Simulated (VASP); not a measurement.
# Y3Sn in VASP: a series of runs, part 2 of 2

VASP 6.6.1.

## Step 3: Relaxation of shape and atoms at fixed volume, PBEsol

INCAR reads:

```
ALGO = Normal
EDIFF = 1E-7
EDIFFG = -0.05
ENCUT = 500
GGA = PS
GGA_COMPAT = F
IBRION = 2
ISIF = 4
ISMEAR = -1
ISYM = 0
LASPH = T
LCHARG = F
LREAL = F
LWAVE = F
NELM = 120
NELMIN = 4
NSW = 80
PREC = Accurate
SIGMA = 0.1
```

KPOINTS reads:

```
Automatic mesh
0
Gamma
  4 4 4
  0.5 0.5 0.5
```

POSCAR reads:

```
Y3Sn
1.0
    0.0000000000      3.8460590000      3.8460590000
    3.8460590000      0.0000000000      3.8460590000
    3.8460590000      3.8460590000      0.0000000000
Y Sn
3 1
Direct
    0.0000000000      0.0000000000      0.0000000000
    0.2500000000      0.2500000000      0.2500000000
    0.7500000000      0.7500000000      0.7500000000
    0.5000000000      0.5000000000      0.5000000000
```

Potentials or basis: VASP PAW PBE potentials, release 64 (Y_sv, Sn_d).

Launch:

```bash
> cat potpaw_PBE.64/Y_sv/POTCAR potpaw_PBE.64/Sn_d/POTCAR > POTCAR
> mpirun -np 1 vasp_std > vasp.out
```

OUTCAR:

```text
EDIFF = 1E-7
   EDIFFG = -0.05
   ENCUT = 500
   GGA = PS
   IBRION = 2
   ISIF = 4
   ISMEAR = -1
   ISYM = 0
   LASPH = T
   LREAL = F
   NELM = 120
   NELMIN = 4
   NSW = 80
   PREC = Accurate

 ion  position               nearest neighbor table
   1  0.000  0.000  0.000-   3 3.33   3 3.33   3 3.33   2 3.33   3 3.33   2 3.33   2 3.33   2 3.33
                             4 3.85   4 3.85   4 3.85   4 3.85   4 3.85   4 3.85
   2  0.250  0.250  0.250-   1 3.33   1 3.33   1 3.33   1 3.33   4 3.33   4 3.33   4 3.33   4 3.33
                             3 3.85   3 3.85   3 3.85   3 3.85   3 3.85   3 3.85
   3  0.750  0.750  0.750-   4 3.33   4 3.33   4 3.33   1 3.33   4 3.33   1 3.33   1 3.33   1 3.33
                             2 3.85   2 3.85   2 3.85   2 3.85   2 3.85   2 3.85
   4  0.500  0.500  0.500-   2 3.33   2 3.33   2 3.33   2 3.33   3 3.33   3 3.33   3 3.33   3 3.33
                             1 3.85   1 3.85   1 3.85   1 3.85   1 3.85   1 3.85

IMPORTANT INFORMATION: All symmetrisations will be switched off!
NOSYMM: (Re-)initialisation of all symmetry stuff for point group C_1.

----------------------------------------------------------------------------------------

                                     Primitive cell

  volume of cell :     113.7831

  direct lattice vectors                    reciprocal lattice vectors
     0.000000000  3.846059000  3.846059000    -0.130003206  0.130003206  0.130003206
     3.846059000  0.000000000  3.846059000     0.130003206 -0.130003206  0.130003206
     3.846059000  3.846059000  0.000000000     0.130003206  0.130003206 -0.130003206

  length of vectors
     5.439148799  5.439148799  5.439148799     0.225172158  0.225172158  0.225172158

  position of ions in fractional coordinates (direct lattice)
     0.000000000  0.000000000  0.000000000
     0.250000000  0.250000000  0.250000000
     0.750000000  0.750000000  0.750000000
     0.500000000  0.500000000  0.500000000

  ion indices of the primitive-cell ions
   primitive index   ion index
                 1           1
                 2           2
                 3           3
                 4           4

----------------------------------------------------------------------------------------

 KPOINTS: Automatic mesh

Automatic generation of k-mesh.
 Grid dimensions read from file:
 generate k-points for:    4    4    4

 Generating k-lattice:

  Cartesian coordinates                     Fractional coordinates (reciprocal lattice)
    -0.032500801  0.032500801  0.032500801     0.250000000  0.000000000  0.000000000
     0.032500801 -0.032500801  0.032500801     0.000000000  0.250000000  0.000000000
     0.032500801  0.032500801 -0.032500801     0.000000000  0.000000000  0.250000000

  Length of vectors
     0.056293039  0.056293039  0.056293039

  Shift w.r.t. Gamma in fractional coordinates (k-lattice)
     0.500000000  0.500000000  0.500000000

 Subroutine IBZKPT returns following result:
 ===========================================

 Found    128 irreducible k-points:

 Following reciprocal coordinates:
            Coordinates               Weight
  0.125000  0.125000  0.125000      2.000000
  0.125000  0.000000  0.000000      2.000000
  0.000000  0.000000 -0.125000      2.000000
  0.000000  0.125000  0.000000      2.000000
  0.375000  0.125000  0.125000      2.000000
  0.125000  0.375000  0.125000      2.000000
[... 16 lines left out ...]
  0.000000  0.500000 -0.125000      2.000000
  0.500000  0.000000 -0.125000      2.000000
 [... further k-points ...]
   k-points           NKPTS =    128   k-points in BZ     NKDIM =    128   number of bands    NBANDS=     28
   number of dos      NEDOS =    301   number of ions     NIONS =      4
   total plane-waves  NPLWV =  64000
   dimension x,y,z NGX =    40 NGY =   40 NGZ =   40
   dimension x,y,z NGXF=    80 NGYF=   80 NGZF=   80
   ions per type =               3   1
   NGX,Y,Z   is equivalent  to a cutoff of  12.23, 12.23, 12.23 a.u.
   NGXF,Y,Z  is equivalent  to a cutoff of  24.45, 24.45, 24.45 a.u.
 SYSTEM =  unknown system
   PREC   = accura    normal or accurate (medium, high low for compatibility)
   ISTART =      0    job   : 0-new  1-cont  2-samecut
   ICHARG =      2    charge: 1-file 2-atom 10-const
   ISPIN  =      1    spin polarized calculation?
   LNONCOLLINEAR =      F non collinear calculations
   LSORBIT =      F    spin-orbit coupling
   LASPH  =      T    aspherical Exc in radial PAW
   ENCUT  =  500.0 eV  36.75 Ry    6.06 a.u.   9.92  9.92  9.92*2*pi/ulx,y,z
   NELM   =    120;   NELMIN=  4; NELMDL= -5     # of ELM steps
   EDIFF  = 0.1E-06   stopping-criterion for ELM
   LREAL  =      F    real-space projection
   EDIFFG = -.5E-01   stopping-criterion for IOM
   NSW    =     80    number of steps for IOM
   IBRION =      2    ionic relax: 0-MD 1-quasi-New 2-CG
   NFREE  =      1    steps in history (QN), initial steepest desc. (CG)
   ISIF   =      4    stress and relaxation
   ISYM   =      0    0-nonsym 1-usesym 2-fastsym
   POTIM  = 0.5000    time-step for ionic-motion
   TEBEG  =    0.0;   TEEND  =   0.0 temperature during run
   PSTRESS=    0.0 pullay stress
   NELECT =      47.0000    total number of electrons
   NUPDOWN=      -1.0000    fix difference up-down
   EMIN   =  10.00;   EMAX   =-10.00  energy-range for DOS
   EFERMI =   0.00;   METHOD = LEGACY
   ISMEAR =    -1;   SIGMA  =   0.10  broadening in eV -4-tet -1-fermi 0-gaus
   EFERMI_NEDOS =   21; number of points for ismear=-14 and -15
   IALGO  =     38    algorithm
   IMIX   =      4    mixing-type and parameters
     AMIX     =   0.40;   BMIX     =  1.00
     AMIX_MAG =   1.60;   BMIX_MAG =  1.00
  volume/ion in A,a.u.               =      28.45       191.96
  Fermi-wavevector in a.u.,A,eV,Ry     =   1.219218  2.303989 20.224972  1.486494
  Thomas-Fermi vector in A             =   2.354478
   LORBIT       =      0    0 simple, 1 ext, 2 COOP (PROOUT), +10 PAW based schemes
   GGA     = PS    functional components
   LHFCALC =     F    Hartree Fock is set to
   AEXX    =    0.0000 exact exchange contribution
   IVDW    =     0    specifies the selected vdW correction
   LEPSILON=     F    determine dielectric tensor
   LRPA    =     F    only Hartree local field effects (RPA)
 conjugate gradient relaxation of ions
 non-spin polarized calculation
  energy-cutoff  :      500.00
  volume of cell :      113.78
 maximum number of plane-waves:      2900
   NGX = 19   NGY = 19   NGZ = 19

 number of electron      46.9999992 magnetization

 Free energy of the ion-electron system (eV)
  ---------------------------------------------------
  ext. energy  EPLUGINS =         0.00000000
  ---------------------------------------------------
  free energy    TOTEN  =       -25.90902548 eV

  energy without entropy =      -25.70613065  energy(sigma->0) =      -25.80757807

 E-fermi :   4.7615     XC(G=0): -10.1573

 val. band max:        4.7547156936   @ k =   0.3750   0.1250  -0.3750
 cond. band min:       4.7777814287   @ k =   0.0000  -0.3750   0.5000
 fundamental gap:      0.0230657351
 Fermi energy:         4.7614953660

 k-point     1 :       0.1250    0.1250    0.1250
  band No.  band energies     occupation
      1     -37.9501      2.00000
      2     -37.7695      2.00000
      3     -37.7625      2.00000
      4     -18.1295      2.00000
      5     -18.1251      2.00000
      6     -18.1251      2.00000
[... 20 lines left out ...]
     27       5.1249      0.05145
     28       7.3986      0.00000

 k-point     2 :       0.1250    0.0000    0.0000
  band No.  band energies     occupation
      1     -37.9501      2.00000
      2     -37.7695      2.00000
      3     -37.7625      2.00000
      4     -18.1295      2.00000
      5     -18.1251      2.00000
      6     -18.1251      2.00000
[... 20 lines left out ...]
     27       5.1249      0.05145
     28       7.3986      0.00000

 k-point     3 :       0.0000    0.0000   -0.1250
  band No.  band energies     occupation
      1     -37.9501      2.00000
      2     -37.7695      2.00000
      3     -37.7625      2.00000
      4     -18.1295      2.00000
      5     -18.1251      2.00000
      6     -18.1251      2.00000
[... 616 lines left out ...]
      3     -37.7741      2.00000
      4     -18.1954      2.00000
      5     -18.1794      2.00000
      6     -18.1379      2.00000
[... 20 lines left out ...]
     27       5.6612      0.00025
     28       6.2315      0.00000

 k-point    24 :       0.5000    0.0000   -0.1250
  band No.  band energies     occupation
      1     -37.9262      2.00000
      2     -37.7821      2.00000
      3     -37.7741      2.00000
      4     -18.1954      2.00000
      5     -18.1794      2.00000
      6     -18.1379      2.00000
[... 20 lines left out ...]
     27       5.6612      0.00025
     28       6.2217      0.00000

 [... further k-points ...]
[... 5 lines left out ...]
  --------------------------------------------------------------------------------------
  -------------------------------------------------------------------------------------
  Total       -1.9445223     -1.9445265     -1.9445286      0.0000018     -0.0000011      0.0000053
  in kB      -27.3807725    -27.3808304    -27.3808609      0.0000248     -0.0000156      0.0000743
  external PRESSURE =     -27.3808213 kB  Pullay stress =       0.0000000 kB

 VOLUME and BASIS-vectors are now :
 -----------------------------------------------------------------------------
  energy-cutoff  :      500.00
  volume of cell :      113.78
      direct lattice vectors                 reciprocal lattice vectors
     0.000000000  3.846059000  3.846059000    -0.130003206  0.130003206  0.130003206
     3.846059000  0.000000000  3.846059000     0.130003206 -0.130003206  0.130003206
     3.846059000  3.846059000  0.000000000     0.130003206  0.130003206 -0.130003206

 POSITION                                       TOTAL-FORCE (eV/Angst)
 -----------------------------------------------------------------------------------
      0.00000      0.00000      0.00000         0.000001      0.000000     -0.000001
      1.92303      1.92303      1.92303        -0.000000      0.000001     -0.000000
      5.76909      5.76909      5.76909        -0.000000     -0.000001      0.000001
      3.84606      3.84606      3.84606        -0.000000     -0.000000     -0.000000
 -----------------------------------------------------------------------------------
    total drift:                               -0.000001     -0.000001      0.000001

  FREE ENERGIE OF THE ION-ELECTRON SYSTEM (eV)
  ---------------------------------------------------
  free  energy   TOTEN  =       -25.9090254826 eV

  energy  without entropy=      -25.7061306517  energy(sigma->0) =      -25.80757807

 reached required accuracy - stopping structural energy minimisation
```

OSZICAR:

```text
N       E                     dE             d eps       ncg     rms          rms(c)
DAV:   1     0.376137455263E+03    0.37614E+03   -0.22823E+04  7176   0.184E+03
DAV:   2     0.154638115579E+02   -0.36067E+03   -0.35251E+03  7240   0.476E+02
DAV:   3    -0.228890209276E+02   -0.38353E+02   -0.36628E+02 10664   0.123E+02
DAV:   4    -0.266853390496E+02   -0.37963E+01   -0.36032E+01 10536   0.287E+01
DAV:   5    -0.268747756040E+02   -0.18944E+00   -0.18167E+00 11040   0.613E+00    0.375E+01
DAV:   6    -0.260013864986E+02    0.87339E+00   -0.18419E+00 10092   0.113E+01    0.248E+01
DAV:   7    -0.259437553685E+02    0.57631E-01   -0.20095E+00  9100   0.790E+00    0.319E+00
DAV:   8    -0.259108465919E+02    0.32909E-01   -0.45267E-01  8876   0.349E+00    0.867E-01
DAV:   9    -0.259096648406E+02    0.11818E-02   -0.41216E-02 10220   0.165E+00    0.333E-01
DAV:  10    -0.259090231928E+02    0.64165E-03   -0.80499E-03  8608   0.557E-01    0.149E-01
DAV:  11    -0.259090317108E+02   -0.85180E-05   -0.15163E-03 10260   0.229E-01    0.358E-02
DAV:  12    -0.259090280653E+02    0.36455E-05   -0.97005E-05  9844   0.660E-02    0.242E-02
DAV:  13    -0.259090252270E+02    0.28383E-05   -0.40383E-05  9784   0.452E-02    0.211E-02
DAV:  14    -0.259090253985E+02   -0.17149E-06   -0.73933E-06  9988   0.162E-02    0.109E-02
DAV:  15    -0.259090254735E+02   -0.75052E-07   -0.11456E-06  8268   0.837E-03    0.519E-03
DAV:  16    -0.259090255711E+02   -0.97520E-07   -0.16553E-06  9448   0.865E-03    0.392E-03
DAV:  17    -0.259090254826E+02    0.88493E-07   -0.17021E-07  6068   0.297E-03
   1 F= -.25909025E+02 E0= -.25807578E+02  d E =-.259090E+02
```

Wall time 3 min (1 thread of Intel Xeon 6975P-C (Granite Rapids), shared host); peak memory 0.52 GiB.

What came out:

- Free energy: -25.9090 eV
- Pressure after relaxing: -2.7 GPa
- Band gap on the k mesh: zero (an odd number of electrons rules out a gap without spin polarisation)

Final structure:
```
Y Sn
1.0
     0.00000    3.84606    3.84606
     3.84606    0.00000    3.84606
     3.84606    3.84606    0.00000
Y Sn
3 1
Cartesian
  0.0000 0.0000 0.0000
  1.9230 1.9230 1.9230
  5.7691 5.7691 5.7691
  3.8461 3.8461 3.8461
```

Caveat: the relaxation stopped at its first step, so nothing moved; the PAW data sets were made with another functional, which shifts forces and pressure a little; spin-orbit coupling is left out, which moves the levels of the heavy elements.
